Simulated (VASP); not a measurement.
# WS₂: G0W0 on PBE, by k mesh

WS₂, sheet, 3 atoms in the cell. PBE, GW; PAW potentials W_sv_GW, S_GW (PBE set).

| k mesh | Quasiparticle gap on the mesh (eV) | Gap of the starting point on the mesh (eV) | Quasiparticle gap at the zone centre (eV) | Starting gap at the zone centre (eV) | Correction of the gap between the band edges on the mesh (eV) | Time (s) |
|---|---|---|---|---|---|---|
| 3 × 3 × 1 | 2.47 | 1.79 | 3.69 | 2.93 | 0.68 | 18 |
| 9 × 9 × 1 | 2.54 | 1.81 | 3.81 | 2.92 | 0.73 | 94 |
| 12 × 12 × 1 | 2.51 | 1.81 | 3.79 | 2.92 | 0.69 | 216 |

Limits: spin-orbit coupling is left out, which changes the gap somewhat with W; the sum over empty states is short: their number is 0.6 times that of the plane waves under the response cutoff; row 1: the gaps are those between levels on the 3 × 3 × 1 mesh, and the dielectric constant is that of this mesh, not the crystal's own; the mesh is coarse, so gaps may be off by 0.1 eV or more; the cell has 9 Å of vacuum and the Coulomb term isn't truncated, so periodic images screen the sheet, and a lone sheet's gap is wider.

## Input of the first row

INCAR.step1:
```
PREC = Accurate
ENCUT = 350
ISMEAR = 0
SIGMA = 0.05
LASPH = T
LREAL = F
GGA = PE
ALGO = Normal
EDIFF = 1E-8
NELM = 150
LWAVE = T
LCHARG = F
```

INCAR.step2, as INCAR.step1 but for:
```
- ALGO = Normal
- NELM = 150
+ ALGO = Exact
+ NELM = 1
+ ISTART = 1
+ NBANDS = 116
+ LOPTICS = T
```

INCAR.step3:
```
PREC = Accurate
ENCUT = 350
ISMEAR = 0
SIGMA = 0.05
LASPH = T
LREAL = F
GGA = PE
ALGO = EVGW0
NBANDS = 116
NBANDSGW = 17
ENCUTGW = 80
NOMEGA = 96
PRECFOCK = Fast
ISTART = 1
LWAVE = F
LCHARG = F
NELMGW = 1
OMEGAMAX = 20
```

KPOINTS:
```
k-points
0
Gamma
  3 3 1
```

POSCAR:
```
WS2
1.0
    3.1800000000      0.0000000000      0.0000000000
   -1.5900000000     -2.7539607840      0.0000000000
    0.0000000000      0.0000000000    -12.1249999998
W S
1 2
Direct
    0.0000000000      0.0000000000      0.5000000000
    0.3333333334      0.6666666666      0.3711340206
    0.3333333334      0.6666666666      0.6288659794
```

Commands (each step's output is kept before the next begins):
```
cat potpaw_PBE.64/W_sv_GW/POTCAR potpaw_PBE.64/S_GW/POTCAR > POTCAR
cp INCAR.step1 INCAR
mpirun -np 4 vasp_std > vasp.out
cp INCAR.step2 INCAR
mpirun -np 4 vasp_std > vasp.out
cp INCAR.step3 INCAR
mpirun -np 4 vasp_std > vasp.out
```

Changes of the last row against the first:
```
(all steps)
+ KPAR = 4
(KPOINTS)
-  3 3 1
+  12 12 1
```

VASP 6.6.1 took 18 s on 4 cores (Intel Xeon 6975P-C (Granite Rapids)), a shared host.
